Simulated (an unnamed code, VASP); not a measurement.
## TiBrO: VASP beside the unnamed code

Aim: how closely do two programs agree when they are given the same cell, functional and k mesh? The cell is taken from a series of runs on this material, whose earlier steps may have relaxed, scaled, displaced or heated it; both programs get it as it stands.

Main program and level: unnamed code; plane waves, with VASP 6.6.1 beside it; PBEsol.

**1. The starting structure**

The structure is orthorhombic, space group Pmmn (No. 59). Conventional cell: a = 3.487 Å, b = 3.787 Å, c = 8.529 Å, α = 90.00°, β = 90.00°, γ = 90.00°. Nearest to Br lie 2 Ti at 2.54 Å. Ti has 4 O at 1.95 to 2.24 Å and 2 Br at 2.54 Å nearest. Nearest to O lie 4 Ti at 1.95 to 2.24 Å. Farther neighbours and most contacts between anions are not listed.

As a file:

```cif
data_structure
_symmetry_space_group_name_H-M 'P 1'
_symmetry_Int_Tables_number 1
_cell_length_a 6.9740
_cell_length_b 3.7870
_cell_length_c 8.5290
_cell_angle_alpha 90.000
_cell_angle_beta 90.000
_cell_angle_gamma 90.000
_cell_volume 225.26
loop_
_atom_site_label
_atom_site_type_symbol
_atom_site_fract_x
_atom_site_fract_y
_atom_site_fract_z
_atom_site_occupancy
Br1 Br 0.25000 0.50000 0.32800 1
Br2 Br 0.00000 0.00000 0.67200 1
Br3 Br 0.75000 0.50000 0.32800 1
Br4 Br 0.50000 0.00000 0.67200 1
Ti5 Ti 0.00000 0.50000 0.11080 1
Ti6 Ti 0.25000 0.00000 0.88920 1
Ti7 Ti 0.50000 0.50000 0.11080 1
Ti8 Ti 0.75000 0.00000 0.88920 1
O9 O 0.25000 0.50000 0.94500 1
O10 O 0.00000 0.00000 0.05500 1
O11 O 0.75000 0.50000 0.94500 1
O12 O 0.50000 0.00000 0.05500 1
```

**2. The unnamed code: single point, PBEsol**

The unnamed code runs on its default PAW (the set named soft_2) files.

With cell and atoms fixed, the geometry can't cause a difference; cores, projectors, grids and the points listed under the comparison can.

The input, input.yaml:

```yaml
crystal:
  lattice:
    - [6.974, 0.0, 0.0]
    - [0.0, 3.787, 0.0]
    - [0.0, 0.0, 8.529]
  atoms:
    - { symbol: Br, position: [0.25, 0.5, 0.328] }
    - { symbol: Br, position: [0.0, 0.0, 0.672] }
    - { symbol: Br, position: [0.75, 0.5, 0.328] }
    - { symbol: Br, position: [0.5, 0.0, 0.672] }
    - { symbol: Ti, position: [0.0, 0.5, 0.1108], spin: 1.0 }
    - { symbol: Ti, position: [0.25, 0.0, 0.8892], spin: 1.0 }
    - { symbol: Ti, position: [0.5, 0.5, 0.1108], spin: -1.0 }
    - { symbol: Ti, position: [0.75, 0.0, 0.8892], spin: -1.0 }
    - { symbol: O, position: [0.25, 0.5, 0.945] }
    - { symbol: O, position: [0.0, 0.0, 0.055] }
    - { symbol: O, position: [0.75, 0.5, 0.945] }
    - { symbol: O, position: [0.5, 0.0, 0.055] }
magnetization:
  spin_polarized: true
kpoints:
  mp_grid: { grid: [3, 5, 3] }
  band_path:
    path:
      - [[0.0, 0.0, 0.0], [0.0, -0.5, 0.0], [-0.5, -0.5, 0.0], [-0.5, 0.0, 0.0], [0.0, 0.0, 0.0], [0.0, 0.0, -0.5], [0.0, -0.5, -0.5], [-0.5, -0.5, -0.5], [-0.5, 0.0, -0.5], [0.0, 0.0, -0.5]]
      - [[-0.5, 0.0, 0.0], [-0.5, 0.0, -0.5]]
      - [[0.0, -0.5, -0.5], [0.0, -0.5, 0.0]]
      - [[-0.5, -0.5, 0.0], [-0.5, -0.5, -0.5]]
    npoints: 4
scf:
  occupations: { method: gaussian, width: 0.02 }
  n_extra_bands: 16
hamiltonian:
  xc: pbesol
  pseudopotentials: { kind: paw }
output:
  optics:
    e_range: [0, 11]
    de: 0.025
    sigma: 0.1
    nscf_kmesh: { grid: [4, 6, 4] }
    kdotp_interpolation: "on"
    bands: { spectra_wanted_up_to: 11 }
  write_bands: true
```

Launch:

```sh
dft run input.yaml --threads 4 --pin off --max-ram 16384MiB --backend cpu --events-out ev --progress --plain --runs-dir out
```

Numbers of over 12 decimals in the logs are rounded to 6 here.

The log of the run:

```text
scf.n_extra_bands = 16 over 50 filled bands (N_el = 100.0): the run solves 66 bands
Engine: dft, aarch64-unknown-linux-gnu
Pseudopotentials: kind: paw
Pseudopotential: Br, paw, valence charge 7, recommended cutoff 420 eV (normal), Br.paw
Pseudopotential: Ti, paw, valence charge 12, recommended cutoff 420 eV (normal), Ti.paw
Pseudopotential: O, paw, valence charge 6, recommended cutoff 420 eV (normal), O.paw
Functional definition: PBEsol
  exchange = pbesol_x
  correlation = pbesol_c
Crystal: 12 atoms, lattice volume = 225.255 Å³
Basis set: ecut = 420 eV, 4431 PW (Γ)
Bands: 66, of which v1, the nominal top of the filled ones, is band 50 counted from 1 (49 counted from 0)
Symmetry: 4 space group operations
Space group: P21/m (ITA 11), of the structure as read, at distance tolerance 6.1e-5 Å
Magnetic group: BNS 11.55 (UNI 62), of the structure as read, at distance tolerance 6.1e-5 Å
k-points: 15 of 45
Non-local potential: Br, projectors of the file, l = 0: 2, l = 1: 2, l = 2: 2
Non-local potential: Ti, projectors of the file, l = 0: 3, l = 1: 2, l = 2: 3, l = 3: 1
Non-local potential: O, projectors of the file, l = 0: 2, l = 1: 2, l = 2: 1
PAW form: soft (Blöchl's): semilocal exchange-correlation on the pseudo side does not see the compensation charge
PAW frozen core: Br, regenerated for the run's functional, and the local potential with it (the file was generated under x = pbe(κ = 0.804, μ = 0.219515), c = pbe(β = 0.066725))
PAW frozen core: Ti, regenerated for the run's functional, and the local potential with it (the file was generated under x = pbe(κ = 0.804, μ = 0.219515), c = pbe(β = 0.066725))
PAW frozen core: O, regenerated for the run's functional, and the local potential with it (the file was generated under x = pbe(κ = 0.804, μ = 0.219515), c = pbe(β = 0.066725))
PAW one-centre angular grid: Br, 110 points (default); XC on 64 Gauss nodes
PAW one-centre angular grid: Ti, 590 points (default); XC on 64 Gauss nodes
PAW one-centre angular grid: O, 110 points (default); XC on 64 Gauss nodes
Initial density: superposition of atomic densities (chi_scale 0.1, normalization cell, long waves kept (reshape's long-wave potential 0.10 eV rms))
Starting moments: Σ|m| = 4 μB on 4 of 12 sites
Starting magnetic order: antiferromagnet; a translation exchanges its spin sublattices: spin-degenerate at every k-point
Initial wavefunctions: pseudopotential atomic-orbital guess
Functional: x = pbesol(κ = 0.804, μ = 0.123457), c = pbesol(β = 0.046)
SCF iter   1: F=—  HF=-23100.398989 eV  |F-HF|=—  |Δ(HF+E_count)|=         —  Δρ=2.46e-2 (↑2.46e-2 ↓2.46e-2)  dr2=6.69e0  dr2_m=2.96e-1  M=0.000 μB ∫|m|=3.085 μB  β_m=0.30  ethr=3.10e-3  ⟨swp⟩=6.3  Hψ=4037  notcnv=0  defer=3
Mixer restart at iter 1: flushing history
preconditioner: auto → Resta (q_TF=auto, 2.383 Å⁻¹)  ε∞=6.1  [insulator: Δε(μ)=0.024 eV  Ē_g=9.037 eV  σ=0.020 eV  W_gap=0.56  n_scr=48 (ndim 8)  ℏωp=20.4 eV  f_vac=0.030  D(μ)=16.16/eV (n_scr^D=178)  ε∞_Penn≈6.1]
spin=Collinear: Resta preconditioning applied to the charge; magnetization (m = ρ↑ − ρ↓) channel mixes plain (no charge-response kernel on spin).
SCF iter   2: F=—  HF=-23100.420286 eV  |F-HF|=—  |Δ(HF+E_count)|=   2.13e-2  Δρ=1.68e-2 (↑1.68e-2 ↓1.68e-2)  dr2=2.92e0  dr2_m=1.57e-1  M=0.000 μB ∫|m|=3.152 μB  β_m=0.58  ethr=3.10e-3  ⟨swp⟩=2.0  Hψ=1272  notcnv=0  defer=128
SCF iter   3: F=—  HF=-23100.142945 eV  |F-HF|=—  |Δ(HF+E_count)|=   2.77e-1  Δρ=4.48e-3 (↑4.48e-3 ↓4.48e-3)  dr2=1.27e-1  dr2_m=1.32e-2  M=0.000 μB ∫|m|=3.347 μB  β_m=0.66  ethr=2.92e-3  ⟨swp⟩=2.1  Hψ=1381  notcnv=0  defer=128
SCF iter   4: F=—  HF=-23100.146007 eV  |F-HF|=—  |Δ(HF+E_count)|=   3.06e-3  Δρ=2.14e-3 (↑2.14e-3 ↓2.14e-3)  dr2=3.29e-2  dr2_m=2.19e-3  M=0.000 μB ∫|m|=3.420 μB  β_m=0.71  ethr=1.27e-4  ⟨swp⟩=3.5  Hψ=1936  notcnv=0  defer=112
SCF iter   5: F=—  HF=-23100.151778 eV  |F-HF|=—  |Δ(HF+E_count)|=   5.77e-3  Δρ=1.12e-3 (↑1.12e-3 ↓1.12e-3)  dr2=7.18e-3  dr2_m=6.82e-4  M=0.000 μB ∫|m|=3.469 μB  β_m=0.73  ethr=3.29e-5  ⟨swp⟩=2.3  Hψ=1635  notcnv=0  defer=112
SCF iter   6: F=—  HF=-23100.153034 eV  |F-HF|=—  |Δ(HF+E_count)|=   1.26e-3  Δρ=2.95e-4 (↑2.95e-4 ↓2.95e-4)  dr2=3.22e-4  dr2_m=6.96e-5  M=0.000 μB ∫|m|=3.492 μB  β_m=0.86  ethr=7.18e-6  ⟨swp⟩=2.1  Hψ=1587  notcnv=0  defer=112
SCF iter   7: F=—  HF=-23100.153413 eV  |F-HF|=—  |Δ(HF+E_count)|=   3.79e-4  Δρ=7.75e-5 (↑7.75e-5 ↓7.75e-5)  dr2=2.31e-5  dr2_m=5.35e-6  M=0.000 μB ∫|m|=3.496 μB  β_m=0.84  ethr=3.22e-7  ⟨swp⟩=2.1  Hψ=1721  notcnv=0  defer=112
SCF iter   8: F=—  HF=-23100.153428 eV  |F-HF|=—  |Δ(HF+E_count)|=   1.55e-5  Δρ=2.48e-5 (↑2.48e-5 ↓2.48e-5)  dr2=3.61e-6  dr2_m=4.46e-7  M=0.000 μB ∫|m|=3.494 μB  β_m=0.92  ethr=2.31e-8  ⟨swp⟩=2.0  Hψ=1711  notcnv=0  defer=112
[...]
the translation (0.5, 0, 0) carries every atom to within crystal.symmetry.tolerance of an atom of its element with the starting moment reversed, but both spin channels are solved: the run starts from a saved state that isn't shown to keep it, or this solve from the single point that its walk made first
iter 1 solved again at ethr=2.01e-11 eV; its pass at ethr=1.00e-6 eV (dr2=2.01e-8 eV) is discarded
SCF iter   1: F=—  HF=-23100.153438 eV  |F-HF|=—  |Δ(HF+E_count)|=         —  Δρ=7.89e-9 (↑7.89e-9 ↓7.77e-9)  dr2=5.24e-13  dr2_m=1.96e-15  M=0.000 μB ∫|m|=3.493 μB  ethr=2.01e-11  ⟨swp⟩=1.1  Hψ=22487  notcnv=0
eigensolver tolerance schedule: the retry pair's looser diagonalisation over-reported the residual by 36503.19 of it (diagonalisation noise at 2.73 of the residual, at the tolerance the schedule requests for it); recorded, not acted on — ethr = c·dr2/N_el stays at c = 1.0e-1
preconditioner: auto → Kerker (q_TF=auto, 2.383 Å⁻¹)  [metal: Δε(μ)=0.003 eV  Ē_g=9.190 eV  σ=0.020 eV  W_gap=0.08  n_scr=48 (ndim 8)  ℏωp=20.4 eV  f_vac=0.062  D(μ)=17.52/eV (n_scr^D=198)]
spin=Collinear: Kerker preconditioning applied to the charge; magnetization (m = ρ↑ − ρ↓) channel mixes plain (no charge-response kernel on spin).
SCF iter   2: F=—  HF=-23100.153464 eV  |F-HF|=—  |Δ(HF+E_count)|=   2.60e-5  Δρ=1.72e-4 (↑1.72e-4 ↓1.25e-4)  dr2=1.14e-4  dr2_m=2.93e-5  M=-0.083 μB ∫|m|=3.486 μB  ethr=1.00e-6  ⟨swp⟩=1.0  Hψ=6848  notcnv=0
SCF iter   3: F=—  HF=-23100.153469 eV  |F-HF|=—  |Δ(HF+E_count)|=   5.05e-6  Δρ=8.24e-5 (↑7.90e-5 ↓8.24e-5)  dr2=6.91e-5  dr2_m=3.99e-6  M=-0.085 μB ∫|m|=3.489 μB  ethr=1.70e-7  ⟨swp⟩=1.0  Hψ=5529  notcnv=0
SCF iter   4: F=—  HF=-23100.153465 eV  |F-HF|=—  |Δ(HF+E_count)|=   3.72e-6  Δρ=3.15e-5 (↑3.09e-5 ↓3.15e-5)  dr2=9.91e-6  dr2_m=8.80e-7  M=-0.077 μB ∫|m|=3.490 μB  ethr=8.08e-8  ⟨swp⟩=1.0  Hψ=4080  notcnv=0
SCF iter   5: F=—  HF=-23100.153465 eV  |F-HF|=—  |Δ(HF+E_count)|=   1.14e-7  Δρ=6.61e-6 (↑5.99e-6 ↓6.61e-6)  dr2=3.95e-7  dr2_m=3.64e-8  M=-0.073 μB ∫|m|=3.490 μB  ethr=1.19e-8  ⟨swp⟩=1.0  Hψ=4080  notcnv=0
SCF iter   6: F=—  HF=-23100.153465 eV  |F-HF|=—  |Δ(HF+E_count)|=   1.47e-9  Δρ=3.25e-6 (↑2.94e-6 ↓3.25e-6)  dr2=9.29e-8  dr2_m=9.76e-9  M=-0.073 μB ∫|m|=3.490 μB  ethr=1.00e-10  ⟨swp⟩=1.7  Hψ=4116  notcnv=0
SCF iter   7: F=-23100.153465 eV  HF=-23100.153465 eV  |F-HF|=1.27e-8  |Δ(HF+E_count)|=   1.95e-9  Δρ=1.26e-6 (↑1.21e-6 ↓1.26e-6)  dr2=1.42e-8  dr2_m=1.62e-9  M=-0.072 μB ∫|m|=3.490 μB  ethr=1.00e-10  ⟨swp⟩=1.0  Hψ=4080  notcnv=0
an SCF along what the orbitals of the run's state read of its open shells (or to have them read: on a GPU, or by another smearing), with the run's symmetry operations kept and the antiferromagnet's anti-translation given up, reached no lower state that the run goes on to. This is no proof of a minimum
NSCF: frozen V_eff on 52 k-points
NSCF: frozen V_eff on 40 k-points
WARN: output.optics: on 5 of the rows wanted, those up to 11.000 eV, the energy-loss function is not bounded in the bands left out, and is left empty along some axis. In full: what the bands over the 109 summed would add to eps1, eps2 and the energy-loss function is held between a lower and an upper bound (10 Lanczos steps). eps1, eps2 and their loss function (loss_summed_bands) are given on every row as the summed b [...]
SCF converged after 15 iterations
Magnetization: 0.0000 μB (50.0000 up, 50.0000 down)
Absolute magnetization: 3.4857 μB (∫|ρ↑−ρ↓|, with the PAW one-centre terms)
Spin contamination: 1.4304 ħ² per cell (⟨S²⟩ above its minimum at these occupations)
Per-site moments (μB) at R_I (Å): [(0.000183822, 1.049368), (0.000183822, 1.049368), (-0.000183822, 1.049368), (-0.000183822, 1.049368), (0.541553, 0.805362), (0.541553, 0.805362), (-0.541553, 0.805362), (-0.541553, 0.805362), (-0.019052, 0.805362), (-0.019052, 0.805362), (0.019052, 0.805362), (0.019052, 0.805362)]
Free energy (F): -23100.153438 eV
Harris-Foulkes:  -23100.153438 eV  (|F-HF|=0.00e0)
Internal energy: -23100.149933 eV  (E = F + TS)
E sigma→0 (E₀):  -23100.151685 eV
Entropy (-TS):   -0.003505 eV (-0.292 meV/atom)
Fermi energy:    7.874454 eV
--- Per-component energies (eV) ---
  E_band       = -1034.045951
  E_kinetic    = 2317.426530
  E_local      = -11571.984729  (includes V_loc(G=0)·N_el)
  E_nonlocal   = 511.661389
  E_hartree    = 4925.486150
  E_xc         = -1723.811021
  E_vxc        = -1274.746939  (∫ρ·V_xc dr)
  E_paw        = -13509.088264  (= ΣΔE_a)
  E_vpaw       = -867.384925  (= ΣTr[D̂ρ^β])
  E_aug_tail   = 0.010417  (compensation charges beyond the density's cutoff)
  E_ewald      = -4050.918175
  E_core_change = 1.067770  (= ΣΔE_core)
  E_smearing   = -0.003505  (= −TS)
  E_closure    = -0.000000  (closes the sum)
  Σ components = -23100.153438   (vs F -23100.153438, Δ=0.00e0)
--- Band table (eV; the first three rows and the last of 30) ---
  k-point 0 ↑: bands = [... 46 lower, 5.0759, 5.0765, 7.4297, 7.4511, 7.7398, 7.9868, 8.2227, 8.6641, ... 12 higher]
  k-point 1 ↑: bands = [... 46 lower, 5.0761, 5.0767, 7.4387, 7.4514, 7.7315, 7.9897, 8.2276, 8.6673, ... 12 higher]
  k-point 2 ↑: bands = [... 46 lower, 4.6303, 4.8157, 7.5049, 7.6802, 7.9646, 8.0971, 8.2548, 8.3932, ... 12 higher]
  k-point 14 ↓: bands = [... 46 lower, 4.2031, 4.3301, 7.6222, 7.7504, 8.3077, 8.4124, 8.6305, 8.6837, ... 12 higher]
```

The job ended after 18 min (4 threads of Arm Neoverse V1, shared host; peak memory 6.2 GiB).

Reading the cycles: dr2 is the Hartree energy of the density residual (eV), the measure of convergence; HF is the Harris–Foulkes estimate of the energy, which meets the free energy F at convergence.

[end of part 1 of 2]

[Lines on the potential files, build, host, timing and source positions are cut from VASP's logs without a mark.]

[Logs are printed without paths, hosts, clocks, repeated set-up lines and the standing remarks that a program may print on its own settings, such as how far it seeks lower states.]

[Hosts, paths, dates, database ids (printed as entryN), source tags and the programs' standing remarks are cut or masked in the printed files.]

[VASP runs that did not converge can be left out without a line of their own.]
